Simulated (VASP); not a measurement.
# LuSb (Fm-3m) in VASP: further runs

The runs below take LuSb through single point, with r2SCAN.

All numbers are computed with VASP 6.6.1; they aren't measurements. Logs are shortened: lines on timing, memory, paths and dates and some standing lists are left out, and cuts for length are marked.

## Step 1: The cell of the first run

Symmetry: Fm-3m, No. 225, cubic system. Conventional cell: a = 5.869 Å, b = 5.869 Å, c = 5.869 Å, α = 90.00°, β = 90.00°, γ = 90.00°. Lu (site symmetry m-3m) has 6 Sb at 2.93 Å within 3.9 Å. Sb (site symmetry m-3m) has 6 Lu at 2.93 Å within 3.9 Å.

## Step 2: Single point, r2SCAN

The input, POSCAR:

```
LuSb
1.0
    0.0000000000      2.9344418168      2.9344418168
    2.9344418168      0.0000000000      2.9344418168
    2.9344418168      2.9344418168      0.0000000000
Lu Sb
1 1
Direct
    0.0000000000      0.0000000000      0.0000000000
    0.5000000000      0.5000000000      0.5000000000
```

The input, INCAR.step1:

```
PREC     = Accurate       # precision mode
ENCUT    = 520            # plane-wave cutoff, eV
ISMEAR   = 0              # smearing method
SIGMA    = 0.02           # smearing width, eV
LREAL    = False          # projectors in reciprocal space
LASPH    = True           # aspherical terms in the spheres
NELM     = 80             # most SCF steps
NBANDS   = 22             # bands
GGA      = PE             # functional
ALGO     = Normal         # electronic algorithm
EDIFF    = 1E-4           # SCF threshold, eV
LWAVE    = True           # write WAVECAR
LCHARG   = False          # write CHGCAR
```

The input, INCAR.step2:

```
PREC     = Accurate       # precision mode
ENCUT    = 520            # plane-wave cutoff, eV
EDIFF    = 1E-6           # SCF threshold, eV
ISMEAR   = 0              # smearing method
SIGMA    = 0.02           # smearing width, eV
LREAL    = False          # projectors in reciprocal space
LASPH    = True           # aspherical terms in the spheres
NELM     = 80             # most SCF steps
ALGO     = Normal         # electronic algorithm
ISIF     = 2              # what is computed and relaxed
LWAVE    = False          # write WAVECAR
LCHARG   = False          # write CHGCAR
METAGGA  = R2SCAN         # meta-GGA
LMIXTAU  = True         
NBANDS   = 22             # bands
ISTART   = 1
```

The input, KPOINTS:

```
Automatic mesh
0
Gamma
  10 10 10
```

Potentials or basis: VASP PAW PBE potentials, release 64 (Lu, Sb).

Run with:

```console
$ cat potpaw_PBE.64/Lu/POTCAR potpaw_PBE.64/Sb/POTCAR > POTCAR
$ cp INCAR.step1 INCAR
$ mpirun -np 1 vasp_std > vasp.out
$ cp INCAR.step2 INCAR
$ mpirun -np 1 vasp_std > vasp.out
```

OUTCAR:

```text
PREC = Accurate
   ENCUT = 520
   EDIFF = 1E-6
   ISMEAR = 0
   LREAL = False
   LASPH = True
   NELM = 80
   ISIF = 2
   METAGGA = R2SCAN
   ISTART = 1

 ion  position               nearest neighbor table
   1  0.000  0.000  0.000-   2 2.93   2 2.93   2 2.93   2 2.93   2 2.93   2 2.93
   2  0.500  0.500  0.500-   1 2.93   1 2.93   1 2.93   1 2.93   1 2.93   1 2.93

  LATTYP: Found a face centered cubic cell.
 ALAT       =     5.8688836336

  Lattice vectors:

 A1 = (   0.0000000000,   2.9344418168,   2.9344418168)
 A2 = (   2.9344418168,   0.0000000000,   2.9344418168)
 A3 = (   2.9344418168,   2.9344418168,   0.0000000000)

Analysis of symmetry for initial positions (statically):
=====================================================================
 Subroutine PRICEL returns:
 Original cell was already a primitive cell.

 Routine SETGRP: Setting up the symmetry group for a
 face centered cubic supercell.

 Subroutine GETGRP returns: Found 48 space group operations
 (whereof 48 operations were pure point group operations)
 out of a pool of 48 trial point group operations.

The static configuration has the point symmetry O_h .

Analysis of symmetry for dynamics (positions and initial velocities):
=====================================================================
 Subroutine PRICEL returns:
 Original cell was already a primitive cell.

 Routine SETGRP: Setting up the symmetry group for a
 face centered cubic supercell.

 Subroutine GETGRP returns: Found 48 space group operations
 (whereof 48 operations were pure point group operations)
 out of a pool of 48 trial point group operations.

The dynamic configuration has the point symmetry O_h .

 Subroutine INISYM returns: Found 48 space group operations
 (whereof 48 operations are pure point group operations),
 and found     1 'primitive' translations

----------------------------------------------------------------------------------------

                                     Primitive cell

  volume of cell :      50.5367

  direct lattice vectors                    reciprocal lattice vectors
     0.000000000  2.934441817  2.934441817    -0.170390156  0.170390156  0.170390156
     2.934441817  0.000000000  2.934441817     0.170390156 -0.170390156  0.170390156
     2.934441817  2.934441817  0.000000000     0.170390156  0.170390156 -0.170390156

  length of vectors
     4.149927415  4.149927415  4.149927415     0.295124408  0.295124408  0.295124408

  position of ions in fractional coordinates (direct lattice)
     0.000000000  0.000000000  0.000000000
[... 77 lines left out ...]
   NELM   =     80;   NELMIN=  2; NELMDL=  0     # of ELM steps
   EDIFF  = 0.1E-05   stopping-criterion for ELM
   LREAL  =      F    real-space projection
   EDIFFG = 0.1E-04   stopping-criterion for IOM
   NSW    =      0    number of steps for IOM
   IBRION =     -1    ionic relax: 0-MD 1-quasi-New 2-CG
   NFREE  =      0    steps in history (QN), initial steepest desc. (CG)
   ISIF   =      2    stress and relaxation
   ISYM   =      2    0-nonsym 1-usesym 2-fastsym
   POTIM  = 0.5000    time-step for ionic-motion
   TEBEG  =    0.0;   TEEND  =   0.0 temperature during run
   PSTRESS=    0.0 pullay stress
   NELECT =      30.0000    total number of electrons
   NUPDOWN=      -1.0000    fix difference up-down
   EMIN   =  10.00;   EMAX   =-10.00  energy-range for DOS
   EFERMI =   0.00;   METHOD = LEGACY
   ISMEAR =     0;   SIGMA  =   0.02  broadening in eV -4-tet -1-fermi 0-gaus
   EFERMI_NEDOS =   21; number of points for ismear=-14 and -15
   IALGO  =     38    algorithm
   IMIX   =      4    mixing-type and parameters
     AMIX     =   0.40;   BMIX     =  1.00
     AMIX_MAG =   1.60;   BMIX_MAG =  1.00
  volume/ion in A,a.u.               =      25.27       170.52
  Fermi-wavevector in a.u.,A,eV,Ry     =   1.375877  2.600031 25.756355  1.893039
  Thomas-Fermi vector in A             =   2.501173
   LORBIT       =      0    0 simple, 1 ext, 2 COOP (PROOUT), +10 PAW based schemes
   METAGGA = R2SCAN    functional components
   LHFCALC =     F    Hartree Fock is set to
   AEXX    =    0.0000 exact exchange contribution
   IVDW    =     0    specifies the selected vdW correction
   LEPSILON=     F    determine dielectric tensor
   LRPA    =     F    only Hartree local field effects (RPA)
 non-spin polarized calculation
 Gauss-broadening in eV      SIGMA  =   0.02
  energy-cutoff  :      520.00
  volume of cell :       50.54
 maximum number of plane-waves:      1380
   NGX = 15   NGY = 15   NGZ = 15

 number of electron      30.0000000 magnetization

 Free energy of the ion-electron system (eV)
  ---------------------------------------------------
  ext. energy  EPLUGINS =         0.00000000
  ---------------------------------------------------
  free energy    TOTEN  =       -66.03762035 eV

  energy without entropy =      -66.03737199  energy(sigma->0) =      -66.03749617

 E-fermi :   5.8393     XC(G=0): -11.4886

 val. band max:        5.8332377597   @ k =   0.5000   0.4000   0.0000
 cond. band min:       5.8834820187   @ k =   0.1000   0.0000   0.0000
 fundamental gap:      0.0502442590
 Fermi energy:         5.8393061427

 k-point     1 :       0.0000    0.0000    0.0000
  band No.  band energies     occupation
      1     -52.3114      2.00000
      2     -22.3327      2.00000
      3     -22.3326      2.00000
      4     -22.3326      2.00000
      5      -5.6313      2.00000
      6       0.3990      2.00000
[... 589 lines left out ...]
     21      12.0406      0.00000
     22      15.8392      0.00000

 [... further k-points ...]

------------------------ aborting loop because EDIFF is reached ----------------------------------------

  FORCE on cell =-STRESS in cart. coord.  units (eV):
  Direction    XX          YY          ZZ          XY          YZ          ZX
  --------------------------------------------------------------------------------------
  -------------------------------------------------------------------------------------
  Total        2.7673151      2.7673151      2.7673151      0.0000000      0.0000000      0.0000000
  in kB       87.7329410     87.7329410     87.7329410      0.0000000      0.0000000      0.0000000
  external PRESSURE =      87.7329410 kB  Pullay stress =       0.0000000 kB

 VOLUME and BASIS-vectors are now :
 -----------------------------------------------------------------------------
  energy-cutoff  :      520.00
  volume of cell :       50.54
      direct lattice vectors                 reciprocal lattice vectors
     0.000000000  2.934441817  2.934441817    -0.170390156  0.170390156  0.170390156
     2.934441817  0.000000000  2.934441817     0.170390156 -0.170390156  0.170390156
     2.934441817  2.934441817  0.000000000     0.170390156  0.170390156 -0.170390156

 POSITION                                       TOTAL-FORCE (eV/Angst)
 -----------------------------------------------------------------------------------
      0.00000      0.00000      0.00000         0.000000     -0.000000     -0.000000
      2.93444      2.93444      2.93444         0.000000      0.000000      0.000000
 -----------------------------------------------------------------------------------
    total drift:                                0.000000     -0.000000     -0.000000

  FREE ENERGIE OF THE ION-ELECTRON SYSTEM (eV)
  ---------------------------------------------------
  free  energy   TOTEN  =       -66.0376203501 eV

  energy  without entropy=      -66.0373719912  energy(sigma->0) =      -66.03749617
```

OUTCAR.step1:

```text
PREC = Accurate
   ENCUT = 520
   ISMEAR = 0
   LREAL = False
   LASPH = True
[... 821 lines left out ...]
      0.00000      0.00000      0.00000         0.000000      0.000000     -0.000000
      2.93444      2.93444      2.93444        -0.000000     -0.000000      0.000000
 -----------------------------------------------------------------------------------
    total drift:                                0.000000     -0.000000     -0.000000

  FREE ENERGIE OF THE ION-ELECTRON SYSTEM (eV)
  ---------------------------------------------------
  free  energy   TOTEN  =       -10.4853157090 eV

  energy  without entropy=      -10.4850688893  energy(sigma->0) =      -10.48519230
```

Wall time 4.6 min (1 thread of Intel Xeon 8259CL, shared host); peak memory 0.23 GiB.

Results:

- Free energy: -66.0376 eV
- Pressure: 8.8 GPa
- Band gap on the k mesh: zero (bands 15 and 16 overlap by 1.60 eV)

Levels at points of the mesh, in eV from the Fermi level:
| k point | band 12 | band 13 | band 14 | band 15 | band 16 | band 17 | band 18 | band 19 |
| --- | --- | --- | --- | --- | --- | --- | --- | --- |
| (0.00, 0.00, 0.00) | -5.37 | 0.91 | 0.91 | 0.91 | 1.27 | 1.27 | 1.27 | 2.06 |
| (0.50, 0.00, 0.00) | -5.37 | -5.35 | -2.29 | -2.29 | 3.72 | 3.72 | 3.76 | 3.94 |
| (0.50, 0.50, 0.00) | -5.37 | -3.88 | -1.10 | -1.10 | -0.68 | 2.49 | 3.18 | 4.68 |

Caveat: the cell stands under pressure; the PAW data sets were made with another functional, which shifts forces and pressure a little; spin-orbit coupling is left out, which moves the levels of the heavy elements.

## Step 3: Single point, r2SCAN

This run uses another cell than the first one, of 25.97 Å³/atom.

The input, POSCAR:

```
LuSb
1.0
    0.0000000000      2.9613648052      2.9613648052
    2.9613648052      0.0000000000      2.9613648052
    2.9613648052      2.9613648052      0.0000000000
Lu Sb
1 1
Direct
    0.0000000000      0.0000000000      0.0000000000
    0.5000000000      0.5000000000      0.5000000000
```

The input, INCAR.step1:

```
SYSTEM = LuSb
PREC = Accurate
ENCUT = 520
ISMEAR = 0
SIGMA = 0.02
LREAL = .FALSE.
LASPH = .TRUE.
NELM = 100
NBANDS = 22
GGA = PE
ALGO = Normal
EDIFF = 1E-4
LWAVE = .TRUE.
LCHARG = .FALSE.
```

The input, INCAR.step2:

```
SYSTEM = LuSb
PREC = Accurate
ENCUT = 520
EDIFF = 1E-6
ISMEAR = 0
SIGMA = 0.02
LREAL = .FALSE.
LASPH = .TRUE.
NELM = 100
ALGO = Normal
ISIF = 2
LWAVE = .FALSE.
LCHARG = .FALSE.
METAGGA = R2SCAN
LMIXTAU = .TRUE.
NBANDS = 22
ISTART = 1
```

The input, KPOINTS:

```
Automatic mesh
0
G
  10 10 10
  0 0 0
```

Potentials or basis: VASP PAW PBE potentials, release 64 (Lu, Sb).

Run with:

```console
$ cat potpaw_PBE.64/Lu/POTCAR potpaw_PBE.64/Sb/POTCAR > POTCAR
$ cp INCAR.step1 INCAR
$ mpirun -np 1 vasp_std > vasp.out
$ cp INCAR.step2 INCAR
$ mpirun -np 1 vasp_std > vasp.out
```

It took 4.3 min on 1 thread of Intel Xeon 8259CL, shared host; peak memory 0.23 GiB.

Results (log left out):

```yaml
Free_energy: -66.1043 eV
Pressure: 6.2 GPa
Band_gap_on_the_k_mesh: zero (bands 15 and 16 overlap by 1.44 eV)
```

Levels at points of the mesh, in eV from the Fermi level:
```
           k point  band 11  band 12  band 13  band 14  band 15  band 16  band 17  band 18  band 19  band 20
(0.00, 0.00, 0.00)    -5.47    -5.47     0.82     0.82     0.82     1.26     1.26     1.26     2.01     2.01
(0.50, 0.00, 0.00)    -5.48    -5.46    -5.45    -2.26    -2.26     3.63     3.63     3.65     3.85     6.46
(0.50, 0.50, 0.00)    -5.48    -5.47    -3.84    -1.14    -1.14    -0.63     2.33     3.09     4.55     4.55
```

Caveat: the cell stands under pressure; the PAW data sets were made with another functional, which shifts forces and pressure a little; spin-orbit coupling is left out, which moves the levels of the heavy elements.
